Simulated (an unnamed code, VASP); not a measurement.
# Te2Pt (Moncheite) in two plane-wave programs

Aim: how closely do two programs agree when they are given the same cell, functional and k mesh? The cell comes out of the VASP series on this material, whose earlier steps may have relaxed, scaled or displaced it; both programs get it as it stands.

Main program and level: unnamed code; plane waves, with VASP 6.6.1 beside it; band structure at LDA and band structure at LDA, spin-orbit coupling.

## (1) Starting point

Symmetry: P-3m1, No. 164, trigonal system. The conventional cell has a = 4.017 Å, b = 4.017 Å, c = 5.122 Å, α = 90.00°, β = 90.00°, γ = 120.00°. Te has 3 Pt at 2.68 Å nearest. Nearest to Pt lie 6 Te at 2.68 Å. Farther neighbours and most contacts between anions are not listed.

Structure file:

```
Te Pt
1.0
     4.01729    0.00000    0.00000
    -2.00864    3.47907    0.00000
     0.00000    0.00000    5.12167
Te Pt
2 1
Direct
  0.33333 0.66667 0.26236
  0.66667 0.33333 0.73764
  0.00000 0.00000 0.00000
```

## (2) VASP: band structure, LDA

Levels along a path test the potential and the projectors away from the mesh points.

Lines of VASP's logs that name or quote its potential files are left out.

INCAR

```
SYSTEM = Te2Pt
PREC = Accurate
ENCUT = 400
EDIFF = 1E-06
NELM = 100
ISMEAR = 0
SIGMA = 0.05
LREAL = .FALSE.
ALGO = Normal
GGA = CA
NBANDS = 24
LASPH = .TRUE.
LORBIT = 11
LWAVE = .FALSE.
LCHARG = .FALSE.
KPAR = 2
```

POSCAR

```
Te2Pt
1.0
    4.0172852372      0.0000000000      0.0000000000
   -2.0086426186      3.4790710697      0.0000000000
    0.0000000000      0.0000000000      5.1216661010
Te Pt
2 1
Direct
    0.3333333333      0.6666666667      0.2623624959
    0.6666666667      0.3333333333      0.7376375041
    0.0000000000      0.0000000000      0.0000000000
```

KPOINTS

```
Automatic mesh
0
Gamma
6 6 4
0 0 0
```

KPOINTS_OPT

```
Line mode
16
Line-mode
Reciprocal
  0.00000000   0.00000000   0.00000000 GAMMA
  0.50000000   0.00000000   0.00000000 M

  0.50000000   0.00000000   0.00000000 M
  0.33333333   0.33333333   0.00000000 K

  0.33333333   0.33333333   0.00000000 K
  0.00000000   0.00000000   0.00000000 GAMMA

  0.00000000   0.00000000   0.00000000 GAMMA
  0.00000000   0.00000000   0.50000000 A

  0.00000000   0.00000000   0.50000000 A
  0.50000000   0.00000000   0.50000000 L

  0.50000000   0.00000000   0.50000000 L
  0.33333333   0.33333333   0.50000000 H

  0.33333333   0.33333333   0.50000000 H
  0.00000000   0.00000000   0.50000000 A

  0.50000000   0.00000000   0.50000000 L
  0.50000000   0.00000000   0.00000000 M

  0.33333333   0.33333333   0.00000000 K
  0.33333333   0.33333333   0.50000000 H
```

The projector-augmented-wave data sets are Te and Pt (LDA family, release 64).

Launch:

```sh
mpirun -np 2 vasp_std
```

Numbers of over 12 decimals in the logs are rounded to 6 here.

Log:

```text
[banner, memory and clock lines left out]
running    2 mpi-ranks, on    1 nodes
 distrk:  each k-point on    1 cores,    2 groups
 distr:  one band on    1 cores,    1 groups

 POSCAR found type information on POSCAR TePt
 POSCAR found :  2 types and       3 ions
 LDA part: xc-table for (Slater(with rela. corr.)+CA(PZ))
 , standard interpolation
 POSCAR, INCAR and KPOINTS ok, starting setup
 FFT: planning ... GRIDC
 FFT: planning ... GRID_SOFT
 FFT: planning ... GRID
 WAVECAR not read
 entering main loop
       N       E                     dE             d eps       ncg     rms          rms(c)
DAV:   1     0.801130916775E+02    0.80113E+02   -0.76616E+03  1168   0.625E+02
DAV:   2    -0.133085772224E+02   -0.93422E+02   -0.88996E+02  1408   0.145E+02
DAV:   3    -0.168009662149E+02   -0.34924E+01   -0.34735E+01  1464   0.270E+01
DAV:   4    -0.168430936292E+02   -0.42127E-01   -0.42123E-01  1360   0.345E+00
DAV:   5    -0.168441172554E+02   -0.10236E-02   -0.10236E-02  1472   0.511E-01    0.138E+01
DAV:   6    -0.165264106708E+02    0.31771E+00   -0.16027E+00  1312   0.872E+00    0.853E+00
DAV:   7    -0.164236396520E+02    0.10277E+00   -0.37487E-01  1240   0.492E+00    0.392E+00
DAV:   8    -0.163837042230E+02    0.39935E-01   -0.77364E-02  1464   0.186E+00    0.772E-01
DAV:   9    -0.163830726043E+02    0.63162E-03   -0.45570E-03  1368   0.375E-01    0.408E-01
DAV:  10    -0.163829024627E+02    0.17014E-03   -0.44449E-04  1416   0.111E-01    0.768E-02
DAV:  11    -0.163828975874E+02    0.48752E-05   -0.10124E-04  1376   0.451E-02    0.292E-02
DAV:  12    -0.163828977723E+02   -0.18489E-06   -0.37927E-06  1432   0.127E-02
   1 F= -.16382898E+02 E0= -.16382490E+02  d E =-.816506E-03
 Start KPOINTS_OPT (optional k-point list driver)
k-point batch [1-24\144]
       N       E                     dE             ncg
DAV:   1     0.418740944443E+04   -0.51545E+04     1160
DAV:   2     0.193493428553E+04   -0.22525E+04     1392
DAV:   3     0.185078306202E+04   -0.84151E+02     1480
DAV:   4     0.184967141136E+04   -0.11117E+01     1320
DAV:   5     0.184964186270E+04   -0.29549E-01     1512
DAV:   6     0.184964084524E+04   -0.10175E-02     1368
DAV:   7     0.184964080873E+04   -0.36502E-04     1496
DAV:   8     0.184964080742E+04   -0.13174E-05     1056
DAV:   9     0.184964080731E+04   -0.10258E-06     1088
[...]
k-point batch [121-144\144]
       N       E                     dE             ncg
DAV:   1     0.400549084231E+04   -0.11534E+05     1168
DAV:   2     0.181048879184E+04   -0.21950E+04     1448
DAV:   3     0.173340820218E+04   -0.77081E+02     1424
DAV:   4     0.173235835909E+04   -0.10498E+01     1416
DAV:   5     0.173233072532E+04   -0.27634E-01     1488
DAV:   6     0.173232980219E+04   -0.92313E-03     1448
DAV:   7     0.173232976977E+04   -0.32416E-04     1504
DAV:   8     0.173232976866E+04   -0.11171E-05     1128
DAV:   9     0.173232976856E+04   -0.99003E-07     1120
```

Hardware: 2 MPI ranks of AMD EPYC 7R43 (Zen 3), shared host.

From OUTCAR (step 2):

```text
ion  position               nearest neighbor table
   1  0.333  0.667  0.262-   3 2.68   3 2.68   3 2.68   2 3.36   2 3.36   2 3.36   2 3.55   2 3.55
                             2 3.55
   2  0.667  0.333  0.738-   3 2.68   3 2.68   3 2.68   1 3.36   1 3.36   1 3.36   1 3.55   1 3.55
                             1 3.55
   3  0.000  0.000  0.000-   1 2.68   2 2.68   2 2.68   1 2.68   2 2.68   1 2.68

  LATTYP: Found a hexagonal cell.
 ALAT       =     4.0172852372
 C/A-ratio  =     1.2749072567

 Subroutine GETGRP returns: Found 12 space group operations
 (whereof 12 operations were pure point group operations)

The static configuration has the point symmetry D_3d.

 Found     24 irreducible k-points:

   k-points           NKPTS =     24   k-points in BZ     NKDIM =     24   number of bands    NBANDS=     24

   dimension x,y,z NGX =    28 NGY =   28 NGZ =   36
   dimension x,y,z NGXF=    56 NGYF=   56 NGZF=   72

   ENCUT  =  400.0 eV  29.40 Ry    5.42 a.u.   6.55  6.55  8.35*2*pi/ulx,y,z

   NELECT =      22.0000    total number of electrons

 k-points in reciprocal lattice and weights: Automatic mesh
   0.00000000  0.00000000  0.00000000       0.007
   0.16666667  0.00000000  0.00000000       0.042
   0.33333333  0.00000000  0.00000000       0.042
   0.50000000 -0.00000000  0.00000000       0.021
   0.16666667  0.16666667  0.00000000       0.042
   0.33333333  0.16666667  0.00000000       0.083
   0.33333333  0.33333333  0.00000000       0.014
   0.00000000  0.00000000  0.25000000       0.014
   0.16666667  0.00000000  0.25000000       0.042
[...]
0.33333333  0.16666667  0.50000000       0.083
   0.33333333  0.33333333  0.50000000       0.014

 average (electrostatic) potential at core
       1 -87.0329       2 -87.0329       3 -65.9564

 E-fermi :   8.9378

 k-point     1 :       0.0000    0.0000    0.0000
  band No.  band energies     occupation
    ...
      6       5.0729      2.00000
      7       5.0729      2.00000
      8       6.2038      2.00000
      9       8.4302      2.00000
     10       8.4302      2.00000
     11       9.8392      0.00000
     12       9.8392      0.00000
     13      10.5344      0.00000
     14      11.4529      0.00000
     15      13.2017      0.00000
    ...

 k-point     2 :       0.1667    0.0000    0.0000
  band No.  band energies     occupation
    ...
      7       4.9474      2.00000
      8       5.7969      2.00000
      9       7.0460      2.00000
     10       7.6171      2.00000
     11       8.6114      2.00000
     12      10.4997      0.00000
     13      10.7913      0.00000
     14      12.7809      0.00000
     15      13.7499      0.00000
     16      15.3550      0.00000
    ...

 k-point     3 :       0.3333    0.0000    0.0000
  band No.  band energies     occupation
    ...
      7       4.8652      2.00000
      8       5.3466      2.00000
      9       6.3018      2.00000
     10       6.4030      2.00000
     11       7.0097      2.00000
     12       9.7880      0.00000
     13      11.2833      0.00000
     14      12.7095      0.00000
     15      14.5241      0.00000
     16      15.0310      0.00000
    ...

  Total        0.0076647      0.0076647      0.0170101      0.0000000      0.0000000     -0.0000000
  in kB        0.1715538      0.1715538      0.3807249      0.0000000      0.0000000     -0.0000000
  external PRESSURE =       0.2412775 kB  Pullay stress =       0.0000000 kB

  energy-cutoff  :      400.00
  volume of cell :       71.58
      direct lattice vectors                 reciprocal lattice vectors
     4.017285237  0.000000000  0.000000000     0.248924321  0.143716524  0.000000000
    -2.008642619  3.479071070  0.000000000     0.000000000  0.287433047  0.000000000
     0.000000000  0.000000000  5.121666101     0.000000000  0.000000000  0.195248964

 POSITION                                       TOTAL-FORCE (eV/Angst)
 -----------------------------------------------------------------------------------
     -0.00000      2.31938      1.34373         0.000000      0.000000      0.000096
      2.00864      1.15969      3.77793        -0.000000     -0.000000     -0.000096
      0.00000      0.00000      0.00000        -0.000000      0.000000      0.000000
 -----------------------------------------------------------------------------------
    total drift:                                0.000000     -0.000000     -0.000000

  FREE ENERGIE OF THE ION-ELECTRON SYSTEM (eV)
  ---------------------------------------------------
  free  energy   TOTEN  =       -16.3828977723 eV

  energy  without entropy=      -16.3820812668  energy(sigma->0) =      -16.38248952

 total charge
# of ion       s       p       d       tot
------------------------------------------
    1        1.402   1.877   0.080   3.359
    2        1.402   1.877   0.080   3.359
    3        0.683   0.652   8.117   9.452
--------------------------------------------------
tot          3.488   4.405   8.278  16.171

[... 3 further parts left out ...]
```

The run ends at a pressure of 0.02 GPa.

## (3) the unnamed code: band structure, LDA

The unnamed code runs on its default PAW (the set named soft_2) files.

The same cell, functional (in two slightly different forms), mesh and smearing now go to the unnamed code, which takes its cutoff from its data sets.

input.yaml

```yaml
crystal:
  lattice:
    - [4.0172852372, 0.0, 0.0]
    - [-2.0086426186, 3.4790710697, 0.0]
    - [0.0, 0.0, 5.121666101]
  atoms:
    - { symbol: Te, position: [0.3333333333, 0.6666666667, 0.2623624959] }
    - { symbol: Te, position: [0.6666666667, 0.3333333333, 0.7376375041] }
    - { symbol: Pt, position: [0.0, 0.0, 0.0] }
hamiltonian:
  xc: lda
  pseudopotentials: { kind: paw }
kpoints:
  mp_grid: { grid: [6, 6, 4] }
  band_path:
    path:
      - [0.0, 0.0, 0.0]
      - [0.13333, 0.0, 0.0]
      - [0.3, 0.0, 0.0]
      - [0.46667, 0.0, 0.0]
      - [0.46667, 0.06667, 0.0]
      - [0.41111, 0.17778, 0.0]
      - [0.35556, 0.28889, 0.0]
      - [0.28889, 0.28889, 0.0]
      - [0.17778, 0.17778, 0.0]
      - [0.06667, 0.06667, 0.0]
      - [0.0, 0.0, 0.03333]
      - [0.0, 0.0, 0.2]
      - [0.0, 0.0, 0.36667]
      - [0.0, 0.0, 0.5]
      - [0.16667, 0.0, 0.5]
      - [0.3, 0.0, 0.5]
      - [0.46667, 0.0, 0.5]
      - [0.46667, 0.06667, 0.5]
      - [0.41111, 0.17778, 0.5]
      - [0.35556, 0.28889, 0.5]
      - [0.28889, 0.28889, 0.5]
      - [0.17778, 0.17778, 0.5]
      - [0.06667, 0.06667, 0.5]
      - [0.5, 0.0, 0.46667]
      - [0.5, 0.0, 0.3]
      - [0.5, 0.0, 0.13333]
      - [0.33333, 0.33333, 0.0]
      - [0.33333, 0.33333, 0.16667]
      - [0.33333, 0.33333, 0.33333]
      - [0.33333, 0.33333, 0.5]
    npoints: 1
scf:
  occupations: { method: gaussian, width: 0.05 }
  n_extra_bands: 7
output:
  forces: true
  stress: true
  eigenvalues: true
  write_density: true
  write_potential: true
  elf: true
  volumetric_format: npy
```

Launch:

```sh
dft run input.yaml --threads 2 --pin off --max-ram 4608MiB --backend cpu --events-out ev --progress --plain --runs-dir out
```

Log:

```text
scf.n_extra_bands = 7 over 25 filled bands (N_el = 50.0): the run solves 32 bands
Engine: dft, aarch64-unknown-linux-gnu
Pseudopotentials: kind: paw
Pseudopotential: Te, paw, valence charge 16, recommended cutoff 420 eV (normal), Te.paw
Pseudopotential: Pt, paw, valence charge 18, recommended cutoff 420 eV (normal), Pt.paw
Functional definition: SPW92
  exchange = slater_x
  correlation = pw_c
Crystal: 3 atoms, lattice volume = 71.583 Å³
Basis set: ecut = 420 eV, 1409 PW (Γ)
Bands: 32, of which v1, the nominal top of the filled ones, is band 25 counted from 1 (24 counted from 0)
Symmetry: 12 space group operations
Space group: P-3m1 (ITA 164), of the structure as read, at distance tolerance 4.2e-5 Å
k-points: 24 of 144
Non-local potential: Te, projectors of the file, l = 0: 2, l = 1: 2, l = 2: 2, l = 3: 2
Non-local potential: Pt, projectors of the file, l = 0: 3, l = 1: 2, l = 2: 2, l = 3: 1
PAW form: soft (Blöchl's): semilocal exchange-correlation on the pseudo side does not see the compensation charge
PAW frozen core: Te, regenerated for the run's functional, and the local potential with it (the file was generated under x = pbe(κ = 0.804, μ = 0.219515), c = pbe(β = 0.066725))
PAW frozen core: Pt, regenerated for the run's functional, and the local potential with it (the file was generated under x = pbe(κ = 0.804, μ = 0.219515), c = pbe(β = 0.066725))
PAW one-centre angular grid: Te, 590 points (default); XC on 64 Gauss nodes
PAW one-centre angular grid: Pt, 590 points (default); XC on 64 Gauss nodes
Initial density: superposition of atomic densities (neutral atoms: chi_scale 0, normalization atom), corrected by the library's trained network
Initial wavefunctions: pseudopotential atomic-orbital guess
Functional: x = slater, c = lda
SCF iter   1: F=—  HF=-25900.641670 eV  |F-HF|=—  |Δ(HF+E_count)|=         —  Δρ=6.42e-3  dr2=1.99e-2  ethr=1.77e-3  ⟨swp⟩=6.7  Hψ=3438  notcnv=0  defer=3
preconditioner: auto → LDOS  [insulator: Δε(μ)=0.167 eV  Ē_g=10.295 eV  σ=0.050 eV  W_gap=0.83  n_scr=22 (ndim 8)  ℏωp=20.6 eV  f_vac=0.011  D(μ)=0.60/eV (n_scr^D=2)  ε∞_Penn≈5.0  β→1.0]
SCF iter   2: F=—  HF=-25900.644315 eV  |F-HF|=—  |Δ(HF+E_count)|=   2.64e-3  Δρ=6.13e-3  dr2=3.78e-2  ethr=3.99e-5  ⟨swp⟩=2.2  Hψ=1662  notcnv=0  defer=49
preconditioner: auto → Resta (q_TF=auto, 2.570 Å⁻¹)  ε∞=5.0  [insulator: Δε(μ)=0.094 eV  Ē_g=10.322 eV  σ=0.050 eV  W_gap=0.77  n_scr=22 (ndim 8)  ℏωp=20.6 eV  f_vac=0.008  D(μ)=0.78/eV (n_scr^D=2)  ε∞_Penn≈5.0  β→0.5]
SCF iter   3: F=—  HF=-25900.634964 eV  |F-HF|=—  |Δ(HF+E_count)|=   9.35e-3  Δρ=1.35e-3  dr2=5.50e-4  ethr=3.99e-5  ⟨swp⟩=3.0  Hψ=1404  notcnv=0  defer=49
SCF iter   4: F=—  HF=-25900.634838 eV  |F-HF|=—  |Δ(HF+E_count)|=   1.25e-4  Δρ=2.86e-4  dr2=5.25e-5  ethr=1.10e-6  ⟨swp⟩=2.5  Hψ=1211  notcnv=0  defer=49
SCF iter   5: F=—  HF=-25900.634814 eV  |F-HF|=—  |Δ(HF+E_count)|=   2.46e-5  Δρ=4.55e-5  dr2=2.11e-6  ethr=1.05e-7  ⟨swp⟩=2.0  Hψ=998  notcnv=0  defer=49
SCF iter   6: F=—  HF=-25900.634813 eV  |F-HF|=—  |Δ(HF+E_count)|=   3.83e-7  Δρ=1.27e-5  dr2=1.47e-7  ethr=4.21e-9  ⟨swp⟩=2.3  Hψ=1044  notcnv=0  defer=49
SCF iter   7: F=-25900.634813 eV  HF=-25900.634813 eV  |F-HF|=4.12e-9  |Δ(HF+E_count)|=   1.35e-8  Δρ=3.88e-6  dr2=1.55e-8  ethr=2.00e-10  ⟨swp⟩=13.0  Hψ=5198  notcnv=0
SCF 1 converged in 7 iterations: F = -25900.634813 eV  dr2 = 1.55e-8
  greatest PAW one-centre occupation: 1.000 electrons in one spin orbital (limit 2), on the Pt atom at site 2 (counted from 0), in its partial waves of l = 0
NSCF: frozen V_eff on 30 k-points
SCF converged after 7 iterations
Free energy (F): -25900.634813 eV
Harris-Foulkes:  -25900.634813 eV  (|F-HF|=4.12e-9)
Internal energy: -25900.634055 eV  (E = F + TS)
E sigma→0 (E₀):  -25900.634434 eV
Entropy (-TS):   -0.000759 eV (-0.253 meV/atom)
Fermi energy:    13.943752 eV
--- Per-component energies (eV) ---
  E_band       = -691.237775
  E_kinetic    = 1005.873925
  E_local      = -4384.306865  (includes V_loc(G=0)·N_el)
  E_nonlocal   = -403.079921
  E_hartree    = 2333.593447
  E_xc         = -510.393303
  E_vxc        = -515.495145  (∫ρ·V_xc dr)
  E_paw        = -18198.523876  (= ΣΔE_a)
  E_vpaw       = -1061.416974  (= ΣTr[D̂ρ^β])
  E_aug_tail   = -0.000137  (compensation charges beyond the density's cutoff)
  E_ewald      = -5745.618517
  E_core_change = 1.821192  (= ΣΔE_core)
  E_smearing   = -0.000759  (= −TS)
  E_closure    = 0.000000  (closes the sum)
  Σ components = -25900.634813   (vs F -25900.634813, Δ=0.00e0)
--- Forces (eV/Å), atoms counted from 1 ---
  atom   1  Te    -0.00000000     0.00000000    -0.03975193
  atom   2  Te     0.00000000    -0.00000000     0.03975193
  atom   3  Pt     0.00000000    -0.00000000     0.00000000
  max |Σ_I F_I| component: 1.16e-18 eV/Å
--- Stress (GPa, compression-positive) ---
       -0.214400       0.000000       0.000000
        0.000000      -0.214400       0.000000
       -0.000000       0.000000      -0.099804
  P = ⅓ Tr σ = -0.1762 GPa (-1.762 kbar)
--- Band table (eV; the first three rows and the last of 24) ---
  k-point 0: bands = [... 21 lower, 11.2182, 13.4420, 13.4420, 14.8555, 14.8555, 15.5341, 16.4981, 18.1732, ... 3 higher]
  k-point 1: bands = [... 21 lower, 11.3021, 12.9877, 12.9877, 14.0921, 15.5377, 15.5377, 17.0705, 19.1166, ... 3 higher]
  k-point 2: bands = [... 21 lower, 11.5956, 12.5454, 12.6621, 12.6621, 16.2236, 16.2236, 18.1015, 19.0000, ... 3 higher]
  k-point 23: bands = [... 21 lower, 9.8395, 10.3916, 11.1965, 11.1965, 16.5548, 16.5548, 19.8430, 20.8041, ... 3 higher]
```

The job ended after 4.9 s (2 threads of Arm Neoverse N1, shared host; peak memory 0.34 GiB).

## (4) Comparison

Known differences besides the PAW data sets themselves: the two LDA forms differ slightly; the data sets hold 50 valence electrons in the unnamed code (default PAW (the set named soft_2) files) and 22 in VASP; the cutoff is 420 eV in the unnamed code and 400 eV in VASP; the unnamed code makes its cores anew for this functional, VASP keeps those of its LDA data sets. Total energies have different zeros and are not compared.

Compared:

| quantity | unnamed code | VASP | difference |
| --- | --- | --- | --- |
| pressure (GPa) | -0.18 | 0.02 | -0.20 |

At this near-relaxed geometry the largest component of a force difference is 40 meV/Å. Levels from 3 eV below to 2 eV above the Fermi level differ by 13 meV r.m.s. and 41 meV at most; each VASP level is matched to the nearest of the unnamed code, which flatters the figure a little. The unnamed code's pressure holds a Pulay correction of 0.05 GPa; VASP's holds none.

## (5) What moves the difference

The difference is large enough to ask for its cause, so further runs change the set-up of one program at a time, as the table lists.

| run | r.m.s. force difference (meV/Å) |
| --- | --- |
| as above | 19 |
| cores kept as stored, as VASP does, whose cores stay as stored | 17 |
| unnamed code's all-electron LAPW method | 18 |
| unnamed code's larger PAW set (cutoff 900 eV) | 17 |
| norm-conserving potentials (cutoff 1143 eV) | 24 |

Wall times of the further runs, in the table's order: the unnamed code 4.8 s, the unnamed code 41 s, the unnamed code 15 s and the unnamed code 17 s, on 2 threads of Arm Neoverse N1, shared host.

(Part 1 of 2 ends here.)

[Lines on the potential files, build, host, timing and source positions are cut from VASP's logs without a mark.]

[Logs are printed without paths, hosts, clocks, repeated set-up lines and the standing remarks that a program may print on its own settings, such as how far it seeks lower states.]

[Hosts, paths, dates, database ids (printed as entryN), source tags and the programs' standing remarks are cut or masked in the printed files.]
